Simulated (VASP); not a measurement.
Input of a VASP 6.6.1 run:

INCAR

```
  PREC = Accurate
  ENCUT = 520
  EDIFF = 1E-6
  ISMEAR = 0
  SIGMA = 0.15
  LREAL = False
  LASPH = True
  NELM = 80
  ALGO = Normal
  ISIF = 2
  LWAVE = False
  LCHARG = True
  LELF = True
  LVHAR = True
  NBANDS = 8
```

KPOINTS

```
regular mesh
0
Gamma
  30 30 26
```

File POSCAR:

```
Si
1.0
    2.6442285955      0.0000000000      0.0000000000
   -1.3221142977      2.2899691371      0.0000000000
    0.0000000000      0.0000000000      2.4044270517
Si
1
Direct
    0.0000000000      0.0000000000      0.0000000000
```

Potentials or basis: VASP PAW LDA potentials, release 64 (Si).

The run is started by

```bash
$ cat potpaw_LDA.64/Si/POTCAR > POTCAR
$ mpirun -np 1 vasp_std > vasp.out
```

Q: Estimate the band gap on the k mesh.

A: None (metal or under the smearing width).

Q: What does it give for the pressure?

A: 0.8 GPa.

Stress tensor (GPa, compression positive):
```
-1.79  0.00  0.00
 0.00 -1.79  0.00
 0.00  0.00  5.85
```

Time and hardware: the LDA single point behind this took 1.8 min of wall time on one MPI rank of Intel Xeon Platinum 8259CL (Skylake/Cascade Lake). The host was shared, so the time is rough.
